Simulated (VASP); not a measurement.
## SrZn2Ge2: how cutoff and mesh change the relaxed cell

How far does the relaxed cell of SrZn2Ge2 depend on cutoff and k mesh? The starting structure is a cell with measured lattice constants from the literature and the atomic positions of a computed structure of the Materials Project. The first relaxation on each setting starts from this cell expanded by 3 % in volume.

Method: Kohn-Sham DFT with plane waves and PAW; PBEsol, in VASP 6.6.1.

### 1. The starting structure

The structure is tetragonal, space group I4/mmm (No. 139). Conventional cell: a = 4.391 Å, b = 4.391 Å, c = 10.632 Å, α = 90.00°, β = 90.00°, γ = 90.00°. Sr has 8 Ge at 3.36 Å and 8 Zn at 3.45 Å nearest. Ge has 1 Ge at 2.56 Å and 4 Zn at 2.59 Å and 4 Sr at 3.36 Å nearest. Nearest to Zn lie 4 Ge at 2.59 Å and 4 Zn at 3.10 Å and 4 Sr at 3.45 Å. Farther neighbours are not listed.

Structure file:

```cif
data_structure
_symmetry_space_group_name_H-M 'P 1'
_symmetry_Int_Tables_number 1
_cell_length_a 6.1563
_cell_length_b 6.1563
_cell_length_c 6.1563
_cell_angle_alpha 138.214
_cell_angle_beta 138.214
_cell_angle_gamma 60.576
_cell_volume 102.50
loop_
_atom_site_label
_atom_site_type_symbol
_atom_site_fract_x
_atom_site_fract_y
_atom_site_fract_z
_atom_site_occupancy
Sr1 Sr 0.00000 0.00000 0.00000 1
Ge2 Ge 0.37959 0.37959 0.00000 1
Ge3 Ge 0.62041 0.62041 0.00000 1
Zn4 Zn 0.75000 0.25000 0.50000 1
Zn5 Zn 0.25000 0.75000 0.50000 1
```

### 2. Reference relaxation

This run starts from the cell of an earlier relaxation, which isn't shown; the restart sets up the plane waves anew.

File INCAR:

```
SYSTEM = SrZn2Ge2
PREC = Accurate
ENCUT = 450
EDIFF = 1E-06
NELM = 100
ISMEAR = 1
SIGMA = 0.15
LREAL = .FALSE.
ALGO = Normal
GGA = PS
NBANDS = 38
LORBIT = 11
LWAVE = .FALSE.
LCHARG = .FALSE.
KPAR = 8
IBRION = 2
NSW = 50
ISIF = 3
EDIFFG = -0.006
```

File POSCAR:

```
SrZn2Ge2
1.0
   -2.1774893965      2.1774893965      5.2292068531
    2.1774893965     -2.1774893965      5.2292068531
    2.1774893965      2.1774893965     -5.2292068531
Sr Ge Zn
1 2 2
Direct
    0.0000000000      0.0000000000      0.0000000000
    0.3793826079      0.3793826079      0.0000000000
    0.6206173921      0.6206173921      0.0000000000
    0.7500000000      0.2500000000      0.5000000000
    0.2500000000      0.7500000000      0.5000000000
```

File KPOINTS:

```
Automatic mesh
0
Gamma
10 10 10
0 0 0
```

The projector-augmented-wave data sets are Sr_sv, Ge_d and Zn (PBE family, release 64).

Command:

```console
$ mpirun -np 8 vasp_std
```

Log:

```text
[banner, memory and clock lines left out]
running    8 mpi-ranks, on    1 nodes
 distrk:  each k-point on    1 cores,    8 groups
 distr:  one band on    1 cores,    1 groups

 POSCAR found type information on POSCAR SrGeZn
 POSCAR found :  3 types and       5 ions
|                                                                             |
|           W    W    AA    RRRRR   N    N  II  N    N   GGGG   !!!           |
|           W    W   A  A   R    R  NN   N  II  NN   N  G    G  !!!           |
|           W    W  A    A  R    R  N N  N  II  N N  N  G       !!!           |
|           W WW W  AAAAAA  RRRRR   N  N N  II  N  N N  G  GGG   !            |
|           WW  WW  A    A  R   R   N   NN  II  N   NN  G    G                |
|           W    W  A    A  R    R  N    N  II  N    N   GGGG   !!!           |
|                                                                             |
|     For optimal performance we recommend to set                             |
|       NCORE = 2 up to number-of-cores-per-socket                            |
|     NCORE specifies how many cores store one orbital (NPAR=cpu/NCORE).      |
|     This setting can greatly improve the performance of VASP for DFT.       |
|     The default, NCORE=1 might be grossly inefficient on modern             |
|     multi-core architectures or massively parallel machines. Do your        |
|     Unfortunately you need to use the default for GW and RPA                |
|     calculations (for HF NCORE is supported but not extensively tested      |
|     yet).                                                                   |
|                                                                             |

|                                                                             |
|               ----> ADVICE to this user running VASP <----                  |
|                                                                             |
|     You enforced a specific xc type in the INCAR file but a different       |
|     [... a line on the potential file left out ...]
|     I HOPE YOU KNOW WHAT YOU ARE DOING!                                     |
|                                                                             |

 LDA part: xc-table for (Slater+PW92), standard interpolation
 POSCAR, INCAR and KPOINTS ok, starting setup
 FFT: planning ... GRIDC
 FFT: planning ... GRID_SOFT
 FFT: planning ... GRID
 WAVECAR not read
 entering main loop
       N       E                     dE             d eps       ncg     rms          rms(c)
DAV:   1     0.550765171228E+03    0.55077E+03   -0.27568E+04  8996   0.331E+03
DAV:   2     0.722963998772E+02   -0.47847E+03   -0.46147E+03  7752   0.769E+02
DAV:   3    -0.129743522807E+02   -0.85271E+02   -0.83980E+02  8384   0.203E+02
DAV:   4    -0.175804099781E+02   -0.46061E+01   -0.45763E+01 10218   0.511E+01
DAV:   5    -0.177525154246E+02   -0.17211E+00   -0.17194E+00 11716   0.899E+00    0.191E+01
DAV:   6    -0.169012424625E+02    0.85127E+00   -0.43710E+00 10712   0.308E+01    0.108E+01
DAV:   7    -0.168526756203E+02    0.48567E-01   -0.10406E+00  9568   0.103E+01    0.386E+00
DAV:   8    -0.168412063070E+02    0.11469E-01   -0.88973E-02 10868   0.311E+00    0.708E-01
DAV:   9    -0.168398749899E+02    0.13313E-02   -0.11786E-02 10920   0.675E-01    0.168E-01
DAV:  10    -0.168398225394E+02    0.52450E-04   -0.15455E-03 10048   0.298E-01    0.754E-02
DAV:  11    -0.168398319544E+02   -0.94150E-05   -0.19642E-04  9794   0.116E-01    0.178E-02
DAV:  12    -0.168398343222E+02   -0.23678E-05   -0.19397E-05  9064   0.356E-02    0.835E-03
DAV:  13    -0.168398348428E+02   -0.52062E-06   -0.31717E-06  8456   0.170E-02
   1 F= -.16839835E+02 E0= -.16839648E+02  d E =-.168398E+02
[...]
2 F= -.16839871E+02 E0= -.16839691E+02  d E =-.361015E-04
[...]
3 F= -.16839853E+02 E0= -.16839668E+02  d E =-.180501E-04
[...]
4 F= -.16839865E+02 E0= -.16839682E+02  d E =-.298794E-04
[...]
5 F= -.16839864E+02 E0= -.16839682E+02  d E =-.294702E-04
[...]
6 F= -.16839865E+02 E0= -.16839682E+02  d E =-.298663E-04
[...]
7 F= -.16839873E+02 E0= -.16839694E+02  d E =-.817043E-05
 trial-energy change:   -0.000008  1 .order   -0.000001   -0.000013    0.000010
 step:   0.7692(harm=  0.5245)  dis= 0.00000  next Energy=   -16.839874 (dE=-0.904E-05)
 bond charge predicted
       N       E                     dE             d eps       ncg     rms          rms(c)
DAV:   1    -0.168398760121E+02   -0.32701E-05   -0.57082E-05  9162   0.947E-02    0.135E-02
DAV:   2    -0.168398731733E+02    0.28388E-05   -0.12108E-05  8570   0.494E-02    0.569E-03
DAV:   3    -0.168398725471E+02    0.62618E-06   -0.69135E-07  4266   0.107E-02
   8 F= -.16839873E+02 E0= -.16839693E+02  d E =-.783796E-05
 curvature:  -0.11 expect dE=-0.965E-06 dE for cont linesearch -0.931E-06
 trial: gam=-0.22304 g(F)=  0.198E-09 g(S)=  0.839E-05 ort = 0.867E-05 (trialstep = 0.903E+00)
 search vector abs. value=  0.499E-05
 reached required accuracy - stopping structural energy minimisation
```

The job ended after 2.1 min (8 MPI ranks of Intel Xeon 6975P-C (Granite Rapids), shared host; peak memory 4.2 GiB).

The logs omit lines about the potential files and the build; timing stands in the text.

From OUTCAR (step 2):

```text
ion  position               nearest neighbor table
   1  0.000  0.000  0.000-   3 3.33   3 3.33   3 3.33   2 3.33   3 3.33   2 3.33   2 3.33   2 3.33
                             5 3.40   4 3.40   5 3.40   4 3.40   4 3.40   4 3.40   5 3.40   5 3.40
   2  0.379  0.379  0.000-   3 2.52   4 2.56   5 2.56   5 2.56   4 2.56   1 3.33   1 3.33   1 3.33
                             1 3.33   1 3.97
   3  0.621  0.621  0.000-   2 2.52   4 2.56   5 2.56   4 2.56   5 2.56   1 3.33   1 3.33   1 3.33
                             1 3.33   1 3.97
   4  0.750  0.250  0.500-   2 2.56   3 2.56   2 2.56   3 2.56   1 3.40   1 3.40   1 3.40   1 3.40

  LATTYP: Found a body centered tetragonal cell.
 ALAT       =     4.3549787930
 C/A-ratio  =     2.4014844166

 Subroutine GETGRP returns: Found 16 space group operations
 (whereof 16 operations were pure point group operations)

The static configuration has the point symmetry D_4h.

 Found    102 irreducible k-points:

   k-points           NKPTS =    102   k-points in BZ     NKDIM =    102   number of bands    NBANDS=     38

   dimension x,y,z NGX =    42 NGY =   42 NGZ =   42
   dimension x,y,z NGXF=    84 NGYF=   84 NGZF=   84

   ENCUT  =  450.0 eV  33.07 Ry    5.75 a.u.  10.50 10.50 10.50*2*pi/ulx,y,z

   NELECT =      62.0000    total number of electrons

 k-points in reciprocal lattice and weights: Automatic mesh
   0.00000000  0.00000000  0.00000000       0.001
   0.10000000  0.00000000 -0.00000000       0.008
   0.20000000  0.00000000 -0.00000000       0.008
   0.30000000  0.00000000  0.00000000       0.008
   0.40000000 -0.00000000  0.00000000       0.008
   0.50000000  0.00000000  0.00000000       0.004
   0.10000000  0.10000000  0.00000000       0.008
   0.20000000  0.10000000  0.00000000       0.016
   0.30000000  0.10000000  0.00000000       0.016
[...]
-0.40000000 -0.40000000  0.40000000       0.002
   0.50000000  0.50000000  0.50000000       0.001

 average (electrostatic) potential at core
       1 -36.6524       2 -74.2435       3 -74.2435       4 -35.1746       5 -35.1746

 E-fermi :   4.7237

 k-point     1 :       0.0000    0.0000    0.0000
  band No.  band energies     occupation
    ...
     29       2.1913      2.00000
     30       4.2026      2.00001
     31       4.2614      2.00012
     32       4.2614      2.00012
     33       4.5914      2.01625
     34       6.1212     -0.00000
     35       6.8515     -0.00000
     36       8.2802      0.00000
     37       9.3389      0.00000
     38      10.2109      0.00000

 k-point     2 :       0.1000    0.0000   -0.0000
  band No.  band energies     occupation
    ...
     28       1.7016      2.00000
     29       2.2767      2.00000
     30       3.5301      2.00000
     31       4.1552      2.00000
     32       4.6205      1.91152
     33       5.2524     -0.00001
     34       6.1859     -0.00000
     35       7.4119     -0.00000
     36       8.5033      0.00000
     37       9.2371      0.00000
    ...

 k-point     3 :       0.2000    0.0000   -0.0000
  band No.  band energies     occupation
    ...
     27      -0.3126      2.00000
     28       0.9533      2.00000
     29       2.4929      2.00000
     30       2.8337      2.00000
     31       3.9590      2.00000
     32       4.9748     -0.03943
     33       5.9505     -0.00000
     34       6.8684     -0.00000
     35       8.3605      0.00000
     36       8.6933      0.00000
    ...

  Total       -0.0099723     -0.0099723     -0.0259060      0.0000000      0.0000000      0.0000000
  in kB       -0.1612625     -0.1612625     -0.4189286      0.0000000      0.0000000      0.0000000
  external PRESSURE =      -0.2471512 kB  Pullay stress =       0.0000000 kB

  energy-cutoff  :      450.00
  volume of cell :       99.08
      direct lattice vectors                 reciprocal lattice vectors
    -2.177079810  2.177079810  5.225921914     0.000000000  0.229665443  0.095676898
     2.177079810 -2.177079810  5.225921914     0.229665443  0.000000000  0.095676898
     2.177079810  2.177079810 -5.225921914     0.229665443  0.229665443  0.000000000

 POSITION                                       TOTAL-FORCE (eV/Angst)
 -----------------------------------------------------------------------------------
     -0.00000      0.00000      0.00000        -0.000000     -0.000000     -0.000000
      0.00000      0.00000      3.96529         0.000000      0.000000      0.000045
      0.00000      0.00000      6.48655        -0.000000      0.000000     -0.000045
      0.00000      2.17708      2.61296        -0.000000     -0.000000     -0.000000
      2.17708      0.00000      2.61296         0.000000     -0.000000      0.000000
 -----------------------------------------------------------------------------------
    total drift:                               -0.000000     -0.000000      0.000000

  FREE ENERGIE OF THE ION-ELECTRON SYSTEM (eV)
  ---------------------------------------------------
  free  energy   TOTEN  =       -16.8398725471 eV

  energy  without entropy=      -16.8393337911  energy(sigma->0) =      -16.83969296

 reached required accuracy - stopping structural energy minimisation

 total charge
# of ion       s       p       d       tot
------------------------------------------
    1        2.008   5.736   0.256   8.000
    2        1.131   1.259  10.009  12.399
    3        1.131   1.259  10.009  12.399
    4        0.607   0.477   9.728  10.811
    5        0.607   0.477   9.728  10.811
--------------------------------------------------
tot          5.484   9.207  39.730  54.420

[... 3 further parts left out ...]
```

CONTCAR:

```
SrZn2Ge2
   1.00000000000000
    -2.1770798100920934    2.1770798100920934    5.2259219142195832
     2.1770798100920934   -2.1770798100920934    5.2259219142195832
     2.1770798100920934    2.1770798100920934   -5.2259219142195832
  Sr              Ge              Zn
     1     2     2
Direct
     0.0000000000000000    0.0000000000000000    0.0000000000000000
     0.3793868101924579    0.3793868101924579    0.0000000000000000
     0.6206131898075422    0.6206131898075422    0.0000000000000000
     0.7500000000000000    0.2500000000000000    0.5000000000000000
     0.2500000000000000    0.7500000000000000    0.5000000000000000
```

The PAW data sets were made with PBE, which is usual practice but a small mismatch for other functionals. The run keeps the 16 symmetry operations of its start, so it cannot find a distortion of lower symmetry.

The reference relaxation ends at 19.815 Å³ an atom.

### 3. Relaxation with a cutoff of 310 eV

Against step 2 the input has ENCUT = 310. This run starts from the cell of an earlier relaxation, which isn't shown; the restart sets up the plane waves anew.

Edit INCAR of step 2 so:

```diff
@@ -2,3 +2,3 @@
 PREC = Accurate
-ENCUT = 450
+ENCUT = 310
 EDIFF = 1E-06
```

File POSCAR:

```
SrZn2Ge2
1.0
   -2.1784722879      2.1784722879      5.2263605146
    2.1784722879     -2.1784722879      5.2263605146
    2.1784722879      2.1784722879     -5.2263605146
Sr Ge Zn
1 2 2
Direct
    0.0000000000      0.0000000000      0.0000000000
    0.3793191163      0.3793191163      0.0000000000
    0.6206808837      0.6206808837      0.0000000000
    0.7500000000      0.2500000000      0.5000000000
    0.2500000000      0.7500000000      0.5000000000
```

KPOINTS is that of step 2.

Command:

```console
$ mpirun -np 8 vasp_std
```

Log:

```text
[banner, memory and clock lines left out]
running    8 mpi-ranks, on    1 nodes
[...]
[... a notice as in an earlier step ...]

 [... a notice as in an earlier step ...]

 LDA part: xc-table for (Slater+PW92), standard interpolation
 POSCAR, INCAR and KPOINTS ok, starting setup
[...]
entering main loop
       N       E                     dE             d eps       ncg     rms          rms(c)
DAV:   1     0.480492949951E+03    0.48049E+03   -0.22196E+04  8830   0.265E+03
DAV:   2     0.563786196530E+02   -0.42411E+03   -0.40974E+03  7766   0.652E+02
DAV:   3    -0.143702147831E+02   -0.70749E+02   -0.69879E+02  8534   0.175E+02
DAV:   4    -0.176224683767E+02   -0.32523E+01   -0.32388E+01  9946   0.413E+01
[...]
DAV:  11    -0.168430215897E+02   -0.97538E-05   -0.18377E-04  9784   0.106E-01    0.171E-02
DAV:  12    -0.168430237597E+02   -0.21699E-05   -0.16753E-05  8608   0.294E-02    0.863E-03
DAV:  13    -0.168430244503E+02   -0.69064E-06   -0.27383E-06  8128   0.156E-02
   1 F= -.16843024E+02 E0= -.16842864E+02  d E =-.168430E+02
[...]
N       E                     dE             d eps       ncg     rms          rms(c)
DAV:   1    -0.168542186279E+02   -0.11195E-01   -0.15391E-01  8932   0.495E+00    0.718E-01
DAV:   2    -0.168453348714E+02    0.88838E-02   -0.31020E-02  9114   0.252E+00    0.287E-01
DAV:   3    -0.168437205618E+02    0.16143E-02   -0.19375E-03 11764   0.505E-01    0.136E-01
DAV:   4    -0.168432907853E+02    0.42978E-03   -0.65955E-04 12036   0.167E-01    0.850E-02
DAV:   5    -0.168432866400E+02    0.41454E-05   -0.62001E-05 10040   0.549E-02    0.674E-02
DAV:   6    -0.168432790916E+02    0.75484E-05   -0.19390E-05 11320   0.418E-02    0.887E-03
DAV:   7    -0.168432798227E+02   -0.73115E-06   -0.47007E-06  7900   0.202E-02
   2 F= -.16843280E+02 E0= -.16843120E+02  d E =-.255372E-03
 trial-energy change:   -0.000255  1 .order   -0.000285   -0.000524   -0.000046
 step:   1.1716(harm=  1.0963)  dis= 0.00026  next Energy=   -16.843284 (dE=-0.259E-03)
 reached required accuracy - stopping structural energy minimisation
```

The job ended after 32 s (8 MPI ranks; peak memory 2.7 GiB).

From OUTCAR (step 3):

```text
  Total       -0.0068882     -0.0068882     -0.0187532      0.0000000      0.0000000      0.0000000
  in kB       -0.1116708     -0.1116708     -0.3040244      0.0000000      0.0000000      0.0000000
  external PRESSURE =      -0.1757886 kB  Pullay stress =       0.0000000 kB

 POSITION                                       TOTAL-FORCE (eV/Angst)
 -----------------------------------------------------------------------------------
      2.17579      2.17579     -5.21894        -0.000000     -0.000000      0.000000
      0.00000      0.00000      3.95951         0.000000      0.000000      0.005651
      0.00000      0.00000      6.47837         0.000000      0.000000     -0.005651
     -0.00000      2.17579      2.60947        -0.000000     -0.000000      0.000000
      2.17579     -0.00000      2.60947        -0.000000     -0.000000      0.000000
 -----------------------------------------------------------------------------------
    total drift:                                0.000000     -0.000000      0.000000

  FREE ENERGIE OF THE ION-ELECTRON SYSTEM (eV)
  ---------------------------------------------------
  free  energy   TOTEN  =       -16.8432798227 eV

  energy  without entropy=      -16.8428003547  energy(sigma->0) =      -16.84312000

[... 2 parts as in an earlier step ...]

[... 2 further parts left out ...]
[key lines of the parts left out:]
E-fermi :   4.7452
```

With a cutoff of 310 eV the cell ends at 19.765 Å³ an atom, -0.25 % from the reference.

(Continued in part 2 of 2.)

[Lines on the potential files, build, host, timing and source positions are cut from VASP's logs without a mark.]

[Logs are printed without paths, hosts, clocks, repeated set-up lines and the standing remarks that a program may print on its own settings, such as how far it seeks lower states.]

[Hosts, paths, dates, database ids (printed as entryN), source tags and the programs' standing remarks are cut or masked in the printed files.]
